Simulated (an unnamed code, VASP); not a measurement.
# ZnS (Wurtzite-2H): VASP beside the unnamed code, part 2 of 2

Wanted: the spread between two codes on one cell, functional and k mesh. The cell is taken from a series of runs on this material, whose earlier steps may have relaxed, scaled, displaced or heated it; both programs get it as it stands.

VASP 6.6.1 and the unnamed code.

So far: The structure; the unnamed code: zone-centre phonons, LDA.

## (3) VASP: zone-centre phonons, LDA

Level of this step: LDA; plane waves and PAW (Zn, S) (VASP).

The same cell, functional (in two slightly different forms), mesh and smearing now go to VASP, with its own data sets.

Lines of VASP's logs that name or quote its potential files are left out.

INCAR

```
SYSTEM = ZnS
PREC = Accurate
ENCUT = 500
EDIFF = 1E-08
NELM = 120
ISMEAR = -1
SIGMA = 0.026
LREAL = .FALSE.
ALGO = Normal
GGA = PW92
NBANDS = 24
LORBIT = 11
LWAVE = .FALSE.
LCHARG = .FALSE.
ISIF = 2
IBRION = 8
LASPH = .TRUE.
GGA_COMPAT = .FALSE.
EFERMI = MIDGAP
KPAR = 2
```

POSCAR

```
ZnS
1.0
    3.7382397282      0.0000000000      0.0000000000
   -1.8691198641      3.2374105700      0.0000000000
    0.0000000000      0.0000000000      6.1429778178
Zn S
2 2
Direct
    0.3333333334      0.6666666668      0.0055909577
    0.6666666668      0.3333333334      0.5055909577
    0.3333333334      0.6666666668      0.3794090423
    0.6666666668      0.3333333334      0.8794090423
```

KPOINTS

```
Automatic mesh
0
Gamma
12 12 6
0 0 0
```

PAW data sets: Zn and S (LDA family, release 64).

On the command line:

```sh
$ mpirun -np 2 vasp_std
```

Numbers of over 12 decimals in the logs are rounded to 6 here.

The log of the run:

```text
[banner, memory and clock lines left out]
running    2 mpi-ranks, on    1 nodes
 distrk:  each k-point on    1 cores,    2 groups
 distr:  one band on    1 cores,    1 groups

 POSCAR found type information on POSCAR ZnS
 POSCAR found :  2 types and       4 ions
|                                                                             |
|               ----> ADVICE to this user running VASP <----                  |
|                                                                             |
|     You enforced a specific xc type in the INCAR file but a different       |
|     [... a line on the potential file left out ...]
|     I HOPE YOU KNOW WHAT YOU ARE DOING!                                     |
|                                                                             |

 LDA part: xc-table for (Slater(with rela. corr.)+PW92), standard interpolation
 POSCAR, INCAR and KPOINTS ok, starting setup
 FFT: planning ... GRIDC
 FFT: planning ... GRID_SOFT
 FFT: planning ... GRID
 WAVECAR not read
 entering main loop
       N       E                     dE             d eps       ncg     rms          rms(c)
DAV:   1     0.231948770370E+03    0.23195E+03   -0.17107E+04  3648   0.180E+03
DAV:   2     0.353689359367E+01   -0.22841E+03   -0.22067E+03  3864   0.361E+02
DAV:   3    -0.168587111850E+02   -0.20396E+02   -0.20292E+02  4520   0.111E+02
DAV:   4    -0.172706191702E+02   -0.41191E+00   -0.41163E+00  4408   0.163E+01
DAV:   5    -0.172783687109E+02   -0.77495E-02   -0.77490E-02  4608   0.211E+00    0.109E+01
DAV:   6    -0.164245137772E+02    0.85385E+00   -0.18895E+00  5352   0.422E+01    0.817E+00
DAV:   7    -0.164225402976E+02    0.19735E-02   -0.16729E+00  4048   0.774E+00    0.328E+00
DAV:   8    -0.163999167702E+02    0.22624E-01   -0.67845E-02  5088   0.249E+00    0.991E-01
DAV:   9    -0.163986715787E+02    0.12452E-02   -0.17836E-02  5080   0.179E+00    0.286E-01
DAV:  10    -0.163987127142E+02   -0.41135E-04   -0.60110E-04  4784   0.320E-01    0.164E-01
DAV:  11    -0.163987342118E+02   -0.21498E-04   -0.74660E-05  4528   0.992E-02    0.891E-02
DAV:  12    -0.163987311850E+02    0.30268E-05   -0.14843E-05  4928   0.496E-02    0.107E-02
DAV:  13    -0.163987313565E+02   -0.17143E-06   -0.56288E-07  4416   0.518E-03    0.380E-03
DAV:  14    -0.163987314039E+02   -0.47434E-07   -0.51450E-08  4416   0.183E-03    0.105E-03
DAV:  15    -0.163987313991E+02    0.48449E-08   -0.19840E-08  3216   0.141E-03
   1 F= -.16398731E+02 E0= -.16398731E+02  d E =-.643966E-21
 Linear response reoptimize wavefunctions to high precision
DAV:   1    -0.163987313997E+02   -0.65666E-09   -0.67676E-09  3808   0.992E-04
DAV:   2    -0.163987313997E+02   -0.19099E-10   -0.39278E-10  2376   0.142E-04
 Linear response DOF=           4
 Linear response progress:
  Degree of freedom:   1/  4
       N       E                     dE             d eps       ncg     rms          rms(c)
RMM:   1    -0.213219761070E+00   -0.21322E+00   -0.92343E-05 31438   0.191E+00
RMM:   2    -0.210755380712E+00    0.24644E-02   -0.39197E-03 32562   0.452E-01    0.131E-01
RMM:   3    -0.210576232093E+00    0.17915E-03   -0.13058E-04 37588   0.722E-02    0.767E-02
RMM:   4    -0.210331394602E+00    0.24484E-03   -0.20067E-05 37290   0.256E-02    0.447E-03
RMM:   5    -0.210326811518E+00    0.45831E-05   -0.22456E-06 38527   0.519E-03    0.169E-03
RMM:   6    -0.210330056680E+00   -0.32452E-05    0.63908E-08 38665   0.208E-03    0.305E-04
RMM:   7    -0.210330466102E+00   -0.40942E-06   -0.35275E-07 38838   0.627E-04    0.185E-04
RMM:   8    -0.210330737959E+00   -0.27186E-06   -0.23073E-07 38439   0.278E-04    0.337E-05
RMM:   9    -0.210330548278E+00    0.18968E-06   -0.10138E-07 38913   0.870E-05    0.197E-05
RMM:  10    -0.210330430697E+00    0.11758E-06   -0.12383E-08 38060   0.443E-05    0.247E-06
RMM:  11    -0.210330424644E+00    0.60537E-08   -0.98749E-09 38050   0.200E-05    0.100E-06
 first order change of Fermi-energy  -0.14899E+00
 force on displaced ion       1 direction 1 :  -6.707   0.000   0.000
 Linear response progress:
  Degree of freedom:   2/  4
       N       E                     dE             d eps       ncg     rms          rms(c)
RMM:   1    -0.220101445648E+00   -0.22010E+00    0.87348E-04  7231   0.193E+00
RMM:   2    -0.217046046956E+00    0.30554E-02   -0.40576E-03  7491   0.472E-01    0.155E-01
RMM:   3    -0.216764563144E+00    0.28148E-03   -0.21428E-04  8562   0.886E-02    0.830E-02
RMM:   4    -0.216467631059E+00    0.29693E-03   -0.38489E-05  8449   0.462E-02    0.195E-02
RMM:   5    -0.216419297363E+00    0.48334E-04   -0.50937E-06  8788   0.163E-02    0.677E-03
RMM:   6    -0.216426171961E+00   -0.68746E-05    0.24517E-06  8133   0.494E-03    0.384E-03
RMM:   7    -0.216432927353E+00   -0.67554E-05    0.33476E-06  8403   0.275E-03    0.766E-04
RMM:   8    -0.216434224779E+00   -0.12974E-05    0.54749E-08  8572   0.835E-04    0.220E-04
RMM:   9    -0.216433811558E+00    0.41322E-06   -0.28492E-07  8894   0.287E-04    0.504E-05
RMM:  10    -0.216433675648E+00    0.13591E-06    0.44797E-08  8930   0.119E-04    0.253E-05
RMM:  11    -0.216433672983E+00    0.26651E-08   -0.89813E-08  8920   0.439E-05    0.758E-06
 first order change of Fermi-energy   0.72531E-01
 force on displaced ion       1 direction 3 :  -0.000  -0.000  -8.637
 Linear response progress:
  Degree of freedom:   3/  4
       N       E                     dE             d eps       ncg     rms          rms(c)
RMM:   1    -0.106996374772E+00   -0.10700E+00    0.46196E-02 52862   0.199E+00
RMM:   2    -0.103697077059E+00    0.32993E-02   -0.67624E-03 32259   0.660E-01    0.174E-01
RMM:   3    -0.104092513233E+00   -0.39544E-03   -0.58568E-04 36444   0.159E-01    0.833E-02
RMM:   4    -0.104437279981E+00   -0.34477E-03   -0.85860E-05 35719   0.530E-02    0.207E-02
RMM:   5    -0.104491109451E+00   -0.53829E-04   -0.94174E-06 37819   0.142E-02    0.983E-03
RMM:   6    -0.104465499230E+00    0.25610E-04   -0.15760E-06 37670   0.490E-03    0.357E-03
RMM:   7    -0.104473993623E+00   -0.84944E-05   -0.35217E-08 36344   0.178E-03    0.891E-04
RMM:   8    -0.104473116080E+00    0.87754E-06   -0.75344E-08 38431   0.573E-04    0.633E-05
RMM:   9    -0.104472342701E+00    0.77338E-06   -0.93577E-08 37367   0.194E-04    0.498E-05
RMM:  10    -0.104472380816E+00   -0.38115E-07    0.77470E-09 38565   0.739E-05    0.929E-06
RMM:  11    -0.104472474201E+00   -0.93384E-07    0.18844E-08 36892   0.362E-05    0.246E-06
RMM:  12    -0.104472453623E+00    0.20577E-07    0.15454E-08 35857   0.207E-05    0.523E-07
RMM:  13    -0.104472453259E+00    0.36366E-09    0.35712E-09 25662   0.140E-05    0.494E-07
 first order change of Fermi-energy  -0.74494E-01
 force on displaced ion       3 direction 1 :  -7.442   0.000   0.000
 Linear response progress:
  Degree of freedom:   4/  4
       N       E                     dE             d eps       ncg     rms          rms(c)
RMM:   1    -0.127584279896E+00   -0.12758E+00    0.58504E-02 12398   0.202E+00
RMM:   2    -0.122956303051E+00    0.46280E-02   -0.72133E-03  7261   0.755E-01    0.204E-01
RMM:   3    -0.123226789303E+00   -0.27049E-03   -0.97833E-04  8376   0.192E-01    0.997E-02
RMM:   4    -0.123434284374E+00   -0.20750E-03   -0.10143E-04  7546   0.644E-02    0.329E-02
RMM:   5    -0.123461418180E+00   -0.27134E-04   -0.25474E-05  8273   0.246E-02    0.898E-03
RMM:   6    -0.123448114177E+00    0.13304E-04   -0.48465E-07  8518   0.655E-03    0.478E-03
RMM:   7    -0.123450246468E+00   -0.21323E-05   -0.82571E-08  8695   0.172E-03    0.176E-03
RMM:   8    -0.123452252736E+00   -0.20063E-05    0.60737E-07  7744   0.129E-03    0.225E-04
RMM:   9    -0.123452553814E+00   -0.30108E-06    0.53787E-08  8802   0.342E-04    0.106E-04
RMM:  10    -0.123452493124E+00    0.60690E-07    0.65312E-08  8820   0.118E-04    0.305E-05
RMM:  11    -0.123452492877E+00    0.24737E-09    0.98036E-08  7973   0.482E-05    0.163E-05
 first order change of Fermi-energy  -0.72619E-01
 force on displaced ion       3 direction 3 :   0.000   0.000 -10.379
 Linear response finished
```

Parts of OUTCAR (step 3):

```text
ion  position               nearest neighbor table
   1  0.333  0.667  0.006-   4 2.29   4 2.29   4 2.29   3 2.30
   2  0.667  0.333  0.506-   3 2.29   3 2.29   3 2.29   4 2.30
   3  0.333  0.667  0.379-   2 2.29   2 2.29   2 2.29   1 2.30
   4  0.667  0.333  0.879-   1 2.29   1 2.29   1 2.29   2 2.30

  LATTYP: Found a hexagonal cell.
 ALAT       =     3.7382397282
 C/A-ratio  =     1.6432808660

 Subroutine GETGRP returns: Found 12 space group operations
 (whereof  6 operations were pure point group operations)

The static configuration has the point symmetry C_3v.
 The point group associated with its full space group is C_6v.

 Found     76 irreducible k-points:

   k-points           NKPTS =     76   k-points in BZ     NKDIM =     76   number of bands    NBANDS=     24

   dimension x,y,z NGX =    28 NGY =   28 NGZ =   48
   dimension x,y,z NGXF=    56 NGYF=   56 NGZF=   96

   ENCUT  =  500.0 eV  36.75 Ry    6.06 a.u.   6.82  6.82 11.20*2*pi/ulx,y,z

   NELECT =      36.0000    total number of electrons

 k-points in reciprocal lattice and weights: Automatic mesh
   0.00000000  0.00000000  0.00000000       0.001
   0.08333333  0.00000000  0.00000000       0.007
   0.16666667  0.00000000  0.00000000       0.007
   0.25000000  0.00000000  0.00000000       0.007
   0.33333333  0.00000000  0.00000000       0.007
   0.41666667  0.00000000  0.00000000       0.007
   0.50000000  0.00000000  0.00000000       0.003
   0.08333333  0.08333333  0.00000000       0.007
   0.16666667  0.08333333  0.00000000       0.014
[...]
0.33333333  0.25000000  0.50000000       0.014
   0.33333333  0.33333333  0.50000000       0.002

 average (electrostatic) potential at core
       1 -37.0599       2 -37.0599       3 -88.7589       4 -88.7589

  Total        0.0830521      0.0830521      0.0895092      0.0000000      0.0000000      0.0000000
  in kB        1.7898536      1.7898536      1.9290088      0.0000000      0.0000000      0.0000000
  external PRESSURE =       1.8362387 kB  Pullay stress =       0.0000000 kB

  energy-cutoff  :      500.00
  volume of cell :       74.34
      direct lattice vectors                 reciprocal lattice vectors
     3.738239728  0.000000000  0.000000000     0.267505584  0.154444421  0.000000000
    -1.869119864  3.237410570  0.000000000     0.000000000  0.308888841  0.000000000
     0.000000000  0.000000000  6.142977818     0.000000000  0.000000000  0.162787500

 POSITION                                       TOTAL-FORCE (eV/Angst)
 -----------------------------------------------------------------------------------
      0.00000      2.15827      0.03435        -0.000000      0.000000      0.000172
      1.86912      1.07914      3.10583         0.000000     -0.000000      0.000172
      0.00000      2.15827      2.33070        -0.000000      0.000000     -0.000172
      1.86912      1.07914      5.40219         0.000000      0.000000     -0.000172
 -----------------------------------------------------------------------------------
    total drift:                               -0.000001     -0.000001     -0.000641

 Eigenvectors and eigenvalues of the dynamical matrix
 ----------------------------------------------------

   1 f  =   10.491328 THz    65.918955 2PiTHz  349.953020 cm-1    43.388625 meV
             X         Y         Z           dx          dy          dz
      0.000000  2.158274  0.034345    -0.000000   -0.000000    0.138243
      1.869120  1.079137  3.105834     0.000000   -0.000000   -0.138243
      0.000000  2.158274  2.330701    -0.000000   -0.000000   -0.693462
      1.869120  1.079137  5.402190     0.000000    0.000000    0.693462

   2 f  =    9.000976 THz    56.554799 2PiTHz  300.240234 cm-1    37.225028 meV
             X         Y         Z           dx          dy          dz
      0.000000  2.158274  0.034345    -0.360914    0.000001    0.000000
      1.869120  1.079137  3.105834     0.360914   -0.000001    0.000000
      0.000000  2.158274  2.330701    -0.608063    0.000002   -0.000000
      1.869120  1.079137  5.402190     0.608063   -0.000002   -0.000000

   3 f  =    9.000976 THz    56.554799 2PiTHz  300.240234 cm-1    37.225028 meV
             X         Y         Z           dx          dy          dz
      0.000000  2.158274  0.034345     0.000001    0.360914   -0.000000
      1.869120  1.079137  3.105834    -0.000001   -0.360914    0.000000
      0.000000  2.158274  2.330701     0.000002    0.608063   -0.000000
      1.869120  1.079137  5.402190    -0.000002   -0.608063    0.000000

   4 f  =    8.836682 THz    55.522512 2PiTHz  294.759992 cm-1    36.545565 meV
             X         Y         Z           dx          dy          dz
      0.000000  2.158274  0.034345     0.405864    0.000001   -0.000000
      1.869120  1.079137  3.105834     0.405864    0.000001   -0.000000
      0.000000  2.158274  2.330701    -0.579029   -0.000001    0.000000
      1.869120  1.079137  5.402190    -0.579029   -0.000001    0.000000

   5 f  =    8.836682 THz    55.522512 2PiTHz  294.759992 cm-1    36.545565 meV
             X         Y         Z           dx          dy          dz
      0.000000  2.158274  0.034345     0.000001   -0.405864    0.000000
      1.869120  1.079137  3.105834     0.000001   -0.405864   -0.000000
      0.000000  2.158274  2.330701    -0.000001    0.579029    0.000000
      1.869120  1.079137  5.402190    -0.000001    0.579029   -0.000000

   6 f  =    8.731344 THz    54.860650 2PiTHz  291.246272 cm-1    36.109919 meV
             X         Y         Z           dx          dy          dz
      0.000000  2.158274  0.034345    -0.000000    0.000000   -0.407122
      1.869120  1.079137  3.105834    -0.000000    0.000000   -0.407122
      0.000000  2.158274  2.330701     0.000000   -0.000000    0.578145
      1.869120  1.079137  5.402190     0.000000   -0.000000    0.578145

   7 f  =    6.039554 THz    37.947637 2PiTHz  201.457836 cm-1    24.977577 meV
             X         Y         Z           dx          dy          dz
      0.000000  2.158274  0.034345    -0.000000   -0.000000   -0.693462
      1.869120  1.079137  3.105834    -0.000000    0.000000    0.693462
      0.000000  2.158274  2.330701    -0.000000   -0.000000   -0.138243
      1.869120  1.079137  5.402190    -0.000000    0.000000    0.138243

   8 f  =    2.114607 THz    13.286465 2PiTHz   70.535681 cm-1     8.745306 meV
             X         Y         Z           dx          dy          dz
      0.000000  2.158274  0.034345    -0.608063    0.000058   -0.000000
      1.869120  1.079137  3.105834     0.608063   -0.000058   -0.000000
      0.000000  2.158274  2.330701     0.360914   -0.000035   -0.000000
      1.869120  1.079137  5.402190    -0.360914    0.000035   -0.000000

   9 f  =    2.114607 THz    13.286465 2PiTHz   70.535681 cm-1     8.745306 meV
             X         Y         Z           dx          dy          dz
      0.000000  2.158274  0.034345     0.000058    0.608063   -0.000000
      1.869120  1.079137  3.105834    -0.000058   -0.608063    0.000000
      0.000000  2.158274  2.330701    -0.000035   -0.360914    0.000000
      1.869120  1.079137  5.402190     0.000035    0.360914    0.000000

  10 f/i=    0.003955 THz     0.024849 2PiTHz    0.131922 cm-1     0.016356 meV
             X         Y         Z           dx          dy          dz
      0.000000  2.158274  0.034345     0.000300    0.579029    0.000000
      1.869120  1.079137  3.105834     0.000300    0.579029    0.000000
      0.000000  2.158274  2.330701     0.000211    0.405864    0.000000
      1.869120  1.079137  5.402190     0.000211    0.405864    0.000000

  11 f/i=    0.003955 THz     0.024849 2PiTHz    0.131922 cm-1     0.016356 meV
             X         Y         Z           dx          dy          dz
      0.000000  2.158274  0.034345     0.579029   -0.000300    0.000000
      1.869120  1.079137  3.105834     0.579029   -0.000300    0.000000
      0.000000  2.158274  2.330701     0.405864   -0.000211    0.000000
      1.869120  1.079137  5.402190     0.405864   -0.000211    0.000000

  12 f/i=    0.022896 THz     0.143857 2PiTHz    0.763712 cm-1     0.094688 meV
             X         Y         Z           dx          dy          dz
      0.000000  2.158274  0.034345     0.000000    0.000000   -0.578145
      1.869120  1.079137  3.105834     0.000000    0.000000   -0.578145
      0.000000  2.158274  2.330701     0.000000    0.000000   -0.407122
      1.869120  1.079137  5.402190     0.000000    0.000000   -0.407122

 ELASTIC MODULI CONTR FROM IONIC RELAXATION (kBar)
 Direction    XX          YY          ZZ          XY          YZ          ZX
 --------------------------------------------------------------------------------
 XX        -368.7065    149.8063    197.1067     -0.0000      0.0000     -0.0000
 YY         149.8063   -368.7065    197.1067      0.0000     -0.0000      0.0000
 ZZ         197.1067    197.1067   -354.9660      0.0000     -0.0000      0.0000
 XY          -0.0000      0.0000      0.0000   -259.2564     -0.0000      0.0000
 YZ           0.0000      0.0000     -0.0000     -0.0000    -97.9423     -0.0000
 ZX          -0.0000      0.0000      0.0000     -0.0000     -0.0000   -113.0420
 --------------------------------------------------------------------------------
```

## (4) Comparison

Known differences besides the potentials themselves: the cutoff is 420 eV in the unnamed code and 500 eV in VASP; VASP's log shows a relativistic correction to its local exchange, the unnamed code's none. Total energies have different zeros and are not compared.

Compared:

| quantity | unnamed code | VASP | difference |
| --- | --- | --- | --- |
| optical mode 1 to 2 (cm⁻¹) | 70.6 | 70.5 | +0.13 % |
| optical mode 3 (cm⁻¹) | 200.0 | 201.5 | -0.72 % |
| optical mode 4 (cm⁻¹) | 289.6 | 291.2 | -0.55 % |
| optical mode 5 to 6 (cm⁻¹) | 293.7 | 294.8 | -0.35 % |
| optical mode 7 to 8 (cm⁻¹) | 299.3 | 300.2 | -0.33 % |
| optical mode 9 (cm⁻¹) | 348.9 | 350.0 | -0.30 % |

Modes are paired by rising frequency, not by their patterns, so a pair may set unlike modes beside each other; they are those without the splitting of longitudinal modes.

## (5) What came out

| Property | Result |
| --- | --- |
| r.m.s. difference of the optical zone-centre modes, each program's sorted by frequency (zone-centre phonons, LDA) | 1.0 cm⁻¹ |
| difference in optical mode 3 (zone-centre phonons, LDA) | -0.7 % |

What this shows: The r.m.s. difference of the optical zone-centre modes, each program's sorted by frequency is 1.0 cm⁻¹ (zone-centre phonons, LDA). Among the rows given in per cent, the largest difference of the zone-centre phonons, LDA pair is in optical mode 3, -0.7 %. Such differences can come from data sets, numerical settings and the points named under the comparisons, not from the functional's error against experiment.

[Lines on the potential files, build, host, timing and source positions are cut from VASP's logs without a mark.]

[Logs are printed without paths, hosts, clocks, repeated set-up lines and the standing remarks that a program may print on its own settings, such as how far it seeks lower states.]

[Hosts, paths, dates, database ids (printed as entryN), source tags and the programs' standing remarks are cut or masked in the printed files.]

[VASP runs that did not converge can be left out without a line of their own.]
